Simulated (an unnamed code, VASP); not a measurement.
# Cross-check of TaC between VASP and the unnamed code, part 2 of 2

Wanted: the spread between two codes on one cell, functional and k mesh. The structure shown is the end of the unnamed-code relaxation below.

VASP 6.6.1 and the unnamed code.

So far: Starting point; the unnamed code: relaxation, RPBE; VASP: single point, RPBE, pair 1.

**3. VASP: single point, RPBE, pair 1 (continued)**

Level of this step: RPBE; plane waves and PAW (Ta_pv, C) (VASP).

Numbers of over 12 decimals in the logs are rounded to 6 here.

OUTCAR, selected parts (step 3):

```text
ion  position               nearest neighbor table
   1  0.000  0.000  0.000-   2 2.24   2 2.24   2 2.24   2 2.24   2 2.24   2 2.24
   2  0.500  0.500  0.500-   1 2.24   1 2.24   1 2.24   1 2.24   1 2.24   1 2.24

  LATTYP: Found a face centered cubic cell.
 ALAT       =     4.4855165460

 Subroutine GETGRP returns: Found 48 space group operations
 (whereof 48 operations were pure point group operations)

The static configuration has the point symmetry O_h .

 Found    145 irreducible k-points:

   k-points           NKPTS =    145   k-points in BZ     NKDIM =    145   number of bands    NBANDS=     13

   dimension x,y,z NGX =    28 NGY =   28 NGZ =   28
   dimension x,y,z NGXF=    56 NGYF=   56 NGZF=   56

   ENCUT  =  600.0 eV  44.10 Ry    6.64 a.u.   6.33  6.33  6.33*2*pi/ulx,y,z

   NELECT =      15.0000    total number of electrons

 k-points in reciprocal lattice and weights: Automatic mesh
   0.00000000  0.00000000  0.00000000       0.000
   0.06250000  0.00000000  0.00000000       0.002
   0.12500000  0.00000000  0.00000000       0.002
   0.18750000  0.00000000  0.00000000       0.002
   0.25000000  0.00000000  0.00000000       0.002
   0.31250000  0.00000000  0.00000000       0.002
   0.37500000  0.00000000  0.00000000       0.002
   0.43750000  0.00000000  0.00000000       0.002
   0.50000000  0.00000000  0.00000000       0.001
[...]
-0.31250000  0.50000000  0.18750000       0.003
  -0.25000000  0.50000000  0.25000000       0.001

 average (electrostatic) potential at core
       1 -35.5865       2 -47.0127

 E-fermi :   8.2845

 k-point     1 :       0.0000    0.0000    0.0000
  band No.  band energies     occupation
    ...
      6       7.0076      2.00000
      7       7.0076      2.00000
      8       7.8228      2.00522
      9       7.8228      2.00522
     10       7.8228      2.00522
     11       8.9267     -0.00005
     12       8.9267     -0.00005
     13      14.6037      0.00000

 k-point     2 :       0.0625    0.0000    0.0000
  band No.  band energies     occupation
    ...
      6       6.7425      2.00000
      7       6.7425      2.00000
      8       7.4778      2.00000
      9       7.4778      2.00000
     10       8.1850      1.73760
     11       9.7512     -0.00000
     12       9.7512     -0.00000
     13      14.8276      0.00000

 k-point     3 :       0.1250    0.0000    0.0000
  band No.  band energies     occupation
    ...
      5       5.3750      2.00000
      6       5.8792      2.00000
      7       5.8792      2.00000
      8       7.6534      2.00008
      9       7.6534      2.00008
     10       8.5906     -0.05254
     11      11.0714     -0.00000
     12      11.0714     -0.00000
     13      15.4090      0.00000

  Total        0.3444095      0.3444095      0.3444095      0.0000000     -0.0000000      0.0000000
  in kB       24.4572876     24.4572876     24.4572876      0.0000000     -0.0000000      0.0000000
  external PRESSURE =      24.4572876 kB  Pullay stress =       0.0000000 kB

  energy-cutoff  :      600.00
  volume of cell :       22.56
      direct lattice vectors                 reciprocal lattice vectors
     0.000000000  2.242758273  2.242758273    -0.222939764  0.222939764  0.222939764
     2.242758273  0.000000000  2.242758273     0.222939764 -0.222939764  0.222939764
     2.242758273  2.242758273  0.000000000     0.222939764  0.222939764 -0.222939764

 POSITION                                       TOTAL-FORCE (eV/Angst)
 -----------------------------------------------------------------------------------
      0.00000      0.00000      0.00000        -0.000000     -0.000000      0.000000
      2.24276      2.24276      2.24276         0.000000      0.000000     -0.000000
 -----------------------------------------------------------------------------------
    total drift:                                0.000000      0.000000      0.000000

  FREE ENERGIE OF THE ION-ELECTRON SYSTEM (eV)
  ---------------------------------------------------
  free  energy   TOTEN  =       -21.2216284950 eV

  energy  without entropy=      -21.2248474272  energy(sigma->0) =      -21.22270147

 total charge
# of ion       s       p       d       tot
------------------------------------------
    1        0.298   6.262   2.350   8.909
    2        0.868   1.568   0.000   2.437
--------------------------------------------------
tot          1.166   7.830   2.350  11.346

[... 3 further parts left out ...]
```

This run has no spin polarisation. Its electron count is odd, so without a moment it is a metal by construction.

**4. Differences**

Known differences besides the potentials themselves: the data sets hold 17 valence electrons in the unnamed code (on its default PAW (the set named soft_2) files) and 15 in VASP; the cutoff is 420 eV in the unnamed code and 600 eV in VASP; the unnamed code makes its cores anew for this functional, VASP keeps those of its PBE data sets; the unnamed code's pressure holds a Pulay correction, VASP's none. Total energies have different zeros and are not compared.

The two programs side by side:

| quantity | unnamed code | VASP | difference |
| --- | --- | --- | --- |
| pressure (GPa) | 1.97 | 2.45 | -0.47 |

**5. The unnamed code: relaxation, RPBE**

This run makes the geometry at which the two programs are then compared. The cell compared in this pair holds 22.03 Å³, against 22.56 Å³ for the pair before.

The structure compared here is the end of the unnamed-code relaxation.

File input.yaml:

```yaml
crystal:
  lattice:
    - [0.0, 2.247418617, 2.247418617]
    - [2.247418617, 0.0, 2.247418617]
    - [2.247418617, 2.247418617, 0.0]
  atoms:
    - { symbol: Ta, position: [0.0, 0.0, 0.0] }
    - { symbol: C, position: [0.5, 0.5, 0.5] }
kpoints:
  mp_grid: { grid: [16, 16, 16] }
hamiltonian:
  xc: rpbe
scf:
  occupations: { method: methfessel_paxton, width: 0.2 }
output:
  forces: true
  stress: true
  eigenvalues: true
relax:
  adjacent_minimum: "off"
  f_tol: 0.001
  max_steps: 60
  cell: { stress_tol: 0.05, p_target: 10.0 }
```

Command:

```sh
$ dft run input.yaml --threads 4 --pin off --max-ram 8192MiB --backend cpu --events-out ev --progress --plain --runs-dir out
```

What it wrote:

```text
[...]
Crystal: 2 atoms, lattice volume = 22.703 Å³
Basis set: ecut = 420 eV, 459 PW (Γ), exchange–correlation on 48×48×48 points (8 copies of the dense FFT grid, shifted against one another)
Bands: 13, of which v1, the nominal top of the filled ones, is band 9 counted from 1 (8 counted from 0)
Symmetry: 48 space group operations
[...]
k-points: 145 of 4096
[...]
k-point 144: bands = [... 5 lower, 14.8889, 15.1756, 15.1756, 21.8307, 21.8307, 24.3621, 25.2280, 26.6140]
--- Relaxed structure (5 steps of the walk, 5 accepted, 2 SCFs on fresh bases) ---
[...]
cell:  # Å, volume = 22.0319 Å³
    - [0, 2.225056, 2.225056]
    - [2.225056, 0, 2.225056]
    - [2.225056, 2.225056, 0]
  atoms:
    - { symbol: Ta, position: [0, 0, 0] }
    - { symbol: C, position: [0.5, 0.5, 0.5] }
[key lines of the parts left out:]
SCF converged after 4 iterations
Free energy (F): -10198.152402 eV
Fermi energy:    20.190029 eV
P = ⅓ Tr σ = 9.9999 GPa (99.999 kbar)
```

The job ended after 4.5 s (4 threads of Arm Neoverse V2, shared host; peak memory 0.35 GiB).

**6. VASP: single point, RPBE, pair 2**

The same cell, functional, mesh and smearing now go to VASP, with its own data sets.

File INCAR:

```
SYSTEM = TaC
PREC = Accurate
ENCUT = 600
EDIFF = 1E-06
NELM = 120
ISMEAR = 1
SIGMA = 0.2
LREAL = .FALSE.
ALGO = Normal
GGA = RP
NBANDS = 13
LASPH = .TRUE.
LORBIT = 11
LWAVE = .FALSE.
LCHARG = .FALSE.
ISIF = 2
GGA_COMPAT = .FALSE.
```

File POSCAR:

```
TaC
1.0
    0.0000000000      2.2250558144      2.2250558144
    2.2250558144      0.0000000000      2.2250558144
    2.2250558144      2.2250558144      0.0000000000
Ta C
1 1
Direct
    0.0000000000      0.0000000000      0.0000000000
    0.5000000000      0.5000000000      0.5000000000
```

File KPOINTS:

```
Automatic mesh
0
Gamma
16 16 16
0 0 0
```

Potentials, in the order of the species: Ta_pv and C (PBE family, release 64).

Command:

```sh
$ mpirun -np 1 vasp_std
```

What it wrote:

```text
[banner, memory and clock lines left out]
running    1 mpi-ranks, on    1 nodes
[...]
[... a notice as in an earlier step ...]

 LDA part: xc-table for (Slater+PW92), standard interpolation
 POSCAR, INCAR and KPOINTS ok, starting setup
[...]
entering main loop
       N       E                     dE             d eps       ncg     rms          rms(c)
DAV:   1     0.906282472377E+02    0.90628E+02   -0.86663E+03  3770   0.126E+03
DAV:   2    -0.213956277883E+02   -0.11202E+03   -0.10693E+03  4658   0.320E+02
DAV:   3    -0.245629251285E+02   -0.31673E+01   -0.31395E+01  4555   0.474E+01
DAV:   4    -0.245864105246E+02   -0.23485E-01   -0.23476E-01  4205   0.441E+00
[...]
DAV:  11    -0.211998299261E+02    0.26037E-04   -0.52489E-05  4525   0.772E-02    0.110E-02
DAV:  12    -0.211998284431E+02    0.14830E-05   -0.76503E-06  4325   0.249E-02    0.333E-03
DAV:  13    -0.211998277989E+02    0.64425E-06   -0.14359E-07  1955   0.389E-03
   1 F= -.21199828E+02 E0= -.21200846E+02  d E =0.305349E-02
```

From OUTCAR (step 6):

```text
  Total        1.4491181      1.4491181      1.4491181     -0.0000000      0.0000000      0.0000000
  in kB      105.3808383    105.3808383    105.3808383     -0.0000000      0.0000000      0.0000000
  external PRESSURE =     105.3808383 kB  Pullay stress =       0.0000000 kB

 POSITION                                       TOTAL-FORCE (eV/Angst)
 -----------------------------------------------------------------------------------
      0.00000      0.00000      0.00000        -0.000000      0.000000     -0.000000
      2.22506      2.22506      2.22506         0.000000      0.000000      0.000000
 -----------------------------------------------------------------------------------
    total drift:                                0.000000      0.000000      0.000000

  FREE ENERGIE OF THE ION-ELECTRON SYSTEM (eV)
  ---------------------------------------------------
  free  energy   TOTEN  =       -21.1998277989 eV

  energy  without entropy=      -21.2028812870  energy(sigma->0) =      -21.20084563

[... 1 part as in an earlier step ...]

[... 2 further parts left out ...]
[key lines of the parts left out:]
E-fermi :   8.5198
```

The run ends at a pressure of 10.54 GPa.

**7. Differences**

What differs besides the data sets and the points named for the pairs above, as far as they apply: the data sets hold 17 valence electrons in the unnamed code (on its default PAW (the set named soft_2) files) and 15 in VASP. Total energies have different zeros and are not compared.

Compared:

| quantity | unnamed code | VASP | difference |
| --- | --- | --- | --- |
| pressure (GPa) | 10.00 | 10.54 | -0.54 |

**8. Results**

- difference in pressure (single point, RPBE, pair 1): -0.47 GPa
- difference in pressure (single point, RPBE, pair 2): -0.54 GPa

What this shows: The difference in pressure is -0.54 GPa (single point, RPBE, pair 2), within the 1 GPa picked in this series as the mark of a large difference. The data sets hold unlike numbers of valence electrons (17 in the unnamed code and 15 in VASP), so part of the differences may come from the potentials. How closely two codes agree says nothing of how well the functional describes the real material.

[Lines on the potential files, build, host, timing and source positions are cut from VASP's logs without a mark.]

[Logs are printed without paths, hosts, clocks, repeated set-up lines and the standing remarks that a program may print on its own settings, such as how far it seeks lower states.]

[Hosts, paths, dates, database ids (printed as entryN), source tags and the programs' standing remarks are cut or masked in the printed files.]

[VASP runs that did not converge can be left out without a line of their own.]
